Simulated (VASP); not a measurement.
# BN: convergence, equation of state

BN, P6_3/mmc (no. 194), 4 atoms in the cell. RPBE; PAW potentials N, B (PBE set). VASP 6.6.1.

Wanted: equilibrium volume within 0.2 %; bulk modulus within 1 %.

What the run is for: equation of state; Accuracy asked: standard.

Caution: the series after EDIFF ran at its loose choice, so their scatter is partly unfinished convergence.

The series start from Plane-wave cutoff (eV): 520; k-point mesh: 10 × 10 × 4; Volumes: 5 from 0.92 to 1.08; Precision mode (PREC): Accurate; Electronic threshold (eV): 1e-6; Aspherical gradient terms in the spheres (LASPH): yes; Start of each volume: each volume from scratch. Each series keeps the choices made before it, and each single choice may use up half of a tolerance. Times cover all steps of a run.

## Plane-wave cutoff (eV)

| Plane-wave cutoff (eV) | Equilibrium volume (Å³/atom) | Bulk modulus (GPa) | Time (s) |
|---|---|---|---|
| 320 | 9.348 | 214.7 | 42 |
| 400 | 9.33 | 226.7 | 74 |
| 460 | 9.318 | 228.2 | 77 |
| 520 | 9.313 | 227.5 | 95 |
| 600 | 9.313 | 227.9 | 114 |
| 700 | 9.312 | 227.9 | 119 |
| 840 (reference) | 9.313 | 227.9 | 121 |

Chosen: 460, the loosest value from which every tighter one stays within half of the tolerance.

## k-point mesh

| k-point mesh | Equilibrium volume (Å³/atom) | Bulk modulus (GPa) | Time (s) |
|---|---|---|---|
| 3 × 3 × 1 | 9.335 | 232.8 | 17 |
| 4 × 4 × 2 | 9.313 | 231.1 | 22 |
| 5 × 5 × 2 | 9.319 | 228.9 | 24 |
| 7 × 7 × 2 | 9.318 | 228.3 | 32 |
| 8 × 8 × 3 | 9.318 | 228.1 | 37 |
| 10 × 10 × 4 | 9.318 | 228.2 | 77 |
| 13 × 13 × 4 | 9.318 | 228.3 | 92 |
| 16 × 16 × 5 (reference) | 9.318 | 228.1 | 132 |

Chosen: 5 × 5 × 2.

## Volumes

| Volumes | Equilibrium volume (Å³/atom) | Bulk modulus (GPa) | Time (s) |
|---|---|---|---|
| 5 from 0.88 to 1.12 | 9.319 | 228.6 | 26 |
| 5 from 0.92 to 1.08 | 9.319 | 228.9 | 24 |
| 7 from 0.91 to 1.09 (reference) | 9.319 | 226.9 | 36 |

Chosen: 7 from 0.91 to 1.09; the one before it in the list is off by more than half of the tolerance.

## Precision mode (PREC)

| Precision mode (PREC) | Equilibrium volume (Å³/atom) | Bulk modulus (GPa) | Time (s) |
|---|---|---|---|
| SingleN | 9.325 | 224.9 | 22 |
| Normal | 9.32 | 226.6 | 25 |
| Accurate (reference) | 9.319 | 226.9 | 36 |

Chosen: Normal.

## Electronic threshold (eV)

| Electronic threshold (eV) | Equilibrium volume (Å³/atom) | Bulk modulus (GPa) | Time (s) |
|---|---|---|---|
| 0.001 | 9.32 | 226.6 | 20 |
| 0.0001 | 9.32 | 226.6 | 22 |
| 1e-5 | 9.32 | 226.6 | 23 |
| 1e-6 | 9.32 | 226.6 | 25 |
| 1e-7 (reference) | 9.32 | 226.6 | 26 |

Chosen: 0.001.

## Aspherical gradient terms in the spheres (LASPH)

| Aspherical gradient terms in the spheres (LASPH) | Equilibrium volume (Å³/atom) | Bulk modulus (GPa) | Time (s) |
|---|---|---|---|
| no | 9.325 | 226.6 | 15 |
| yes (reference) | 9.32 | 226.6 | 20 |

Chosen: no.

## Start of each volume

| Start of each volume | Equilibrium volume (Å³/atom) | Bulk modulus (GPa) | Time (s) |
|---|---|---|---|
| each volume from scratch | 9.325 | 226.6 | 15 |
| orbitals of the volume before (WAVECAR) | 9.325 | 226.1 | 9.5 |

Chosen: orbitals of the volume before (WAVECAR), the fastest of those that stay within half of the tolerance.

## All choices together

| Input | Equilibrium volume (Å³/atom) | Bulk modulus (GPa) | Time (s) |
|---|---|---|---|
| the program's defaults (naive) | 9.311 | 248 | 15 |
| chosen settings | 9.325 | 226.1 | 9.5 |
| reference settings throughout | 9.313 | 227.9 | 386 |

The tolerance is met.

## The input

INCAR:
```
SYSTEM = BN
GGA = RP
ISMEAR = 0
SIGMA = 0.03
LWAVE = .TRUE.
LCHARG = .FALSE.
ISIF = 2
NSW = 0
PREC = Normal
LASPH = .FALSE.
LREAL = .FALSE.
ALGO = Normal
EDIFF = 0.001
NELM = 120
GGA_COMPAT = .FALSE.
ENCUT = 460
EFERMI = MIDGAP
```

KPOINTS:
```
Automatic mesh
0
Gamma
  5 5 2
  0 0 0
```

POSCAR.step1:
```
BN
1.0
    2.4209247391      0.0000000000      0.0000000000
   -1.2104623696      2.0965823248      0.0000000000
    0.0000000000      0.0000000000      6.4303390753
N B
2 2
Direct
    0.6666666667      0.3333333333      0.2500000000
    0.3333333333      0.6666666667      0.7500000000
    0.6666666667      0.3333333333      0.7500000000
    0.3333333333      0.6666666667      0.2500000000
```

POSCAR.step2:
```
BN
1.0
    2.4472412002      0.0000000000      0.0000000000
   -1.2236206001      2.1193730486      0.0000000000
    0.0000000000      0.0000000000      6.5002395416
N B
2 2
Direct
    0.6666666667      0.3333333333      0.2500000000
    0.3333333333      0.6666666667      0.7500000000
    0.6666666667      0.3333333333      0.7500000000
    0.3333333333      0.6666666667      0.2500000000
```

POSCAR.step3:
```
BN
1.0
    2.4730035271      0.0000000000      0.0000000000
   -1.2365017636      2.1416838782      0.0000000000
    0.0000000000      0.0000000000      6.5686681443
N B
2 2
Direct
    0.6666666667      0.3333333333      0.2500000000
    0.3333333333      0.6666666667      0.7500000000
    0.6666666667      0.3333333333      0.7500000000
    0.3333333333      0.6666666667      0.2500000000
```

POSCAR.step4:
```
BN
1.0
    2.4982400000      0.0000000000      0.0000000000
   -1.2491200000      2.1635393048      0.0000000000
    0.0000000000      0.0000000000      6.6357000000
N B
2 2
Direct
    0.6666666667      0.3333333333      0.2500000000
    0.3333333333      0.6666666667      0.7500000000
    0.6666666667      0.3333333333      0.7500000000
    0.3333333333      0.6666666667      0.2500000000
```

POSCAR.step5:
```
BN
1.0
    2.5229766582      0.0000000000      0.0000000000
   -1.2614883291      2.1849618792      0.0000000000
    0.0000000000      0.0000000000      6.7014042731
N B
2 2
Direct
    0.6666666667      0.3333333333      0.2500000000
    0.3333333333      0.6666666667      0.7500000000
    0.6666666667      0.3333333333      0.7500000000
    0.3333333333      0.6666666667      0.2500000000
```

POSCAR.step6:
```
BN
1.0
    2.5472375375      0.0000000000      0.0000000000
   -1.2736187687      2.2059724170      0.0000000000
    0.0000000000      0.0000000000      6.7658448057
N B
2 2
Direct
    0.6666666667      0.3333333333      0.2500000000
    0.3333333333      0.6666666667      0.7500000000
    0.6666666667      0.3333333333      0.7500000000
    0.3333333333      0.6666666667      0.2500000000
```

POSCAR.step7:
```
BN
1.0
    2.5710448757      0.0000000000      0.0000000000
   -1.2855224378      2.2265901767      0.0000000000
    0.0000000000      0.0000000000      6.8290806654
N B
2 2
Direct
    0.6666666667      0.3333333333      0.2500000000
    0.3333333333      0.6666666667      0.7500000000
    0.6666666667      0.3333333333      0.7500000000
    0.3333333333      0.6666666667      0.2500000000
```

Commands (each step's output is kept before the next begins):
```
cat potpaw_PBE.64/N/POTCAR potpaw_PBE.64/B/POTCAR > POTCAR
cp POSCAR.step1 POSCAR
mpirun -np 1 vasp_std > vasp.out
cp POSCAR.step2 POSCAR
mpirun -np 1 vasp_std > vasp.out
cp POSCAR.step3 POSCAR
mpirun -np 1 vasp_std > vasp.out
cp POSCAR.step4 POSCAR
mpirun -np 1 vasp_std > vasp.out
cp POSCAR.step5 POSCAR
mpirun -np 1 vasp_std > vasp.out
cp POSCAR.step6 POSCAR
mpirun -np 1 vasp_std > vasp.out
cp POSCAR.step7 POSCAR
mpirun -np 1 vasp_std > vasp.out
```

Limits: Every volume keeps the cell's shape and the atoms' fractional positions, so the modulus is that of a clamped cell, stiffer than the relaxed one, above all in layered crystals; the layers (or molecules) are held by dispersion, which RPBE lacks or has only in part, so their distance isn't the crystal's.

The chosen input took VASP 6.6.1 9.5 s on 1 core (Intel Xeon Platinum 8259CL @ 2.50GHz (Skylake/Cascade Lake)), a shared host.

## An input that fails: cutoff far too low, on coarse grids (PREC = Low)

It runs to its end, but against the unchanged starting input it is off by 2.9 % in the equilibrium volume, 38 % in the bulk modulus.

Changes against the starting input:
```
(all steps)
- PREC = Accurate
- NELM = 120
- ENCUT = 520
+ PREC = Low
+ NELM = 78
+ ENCUT = 240
```
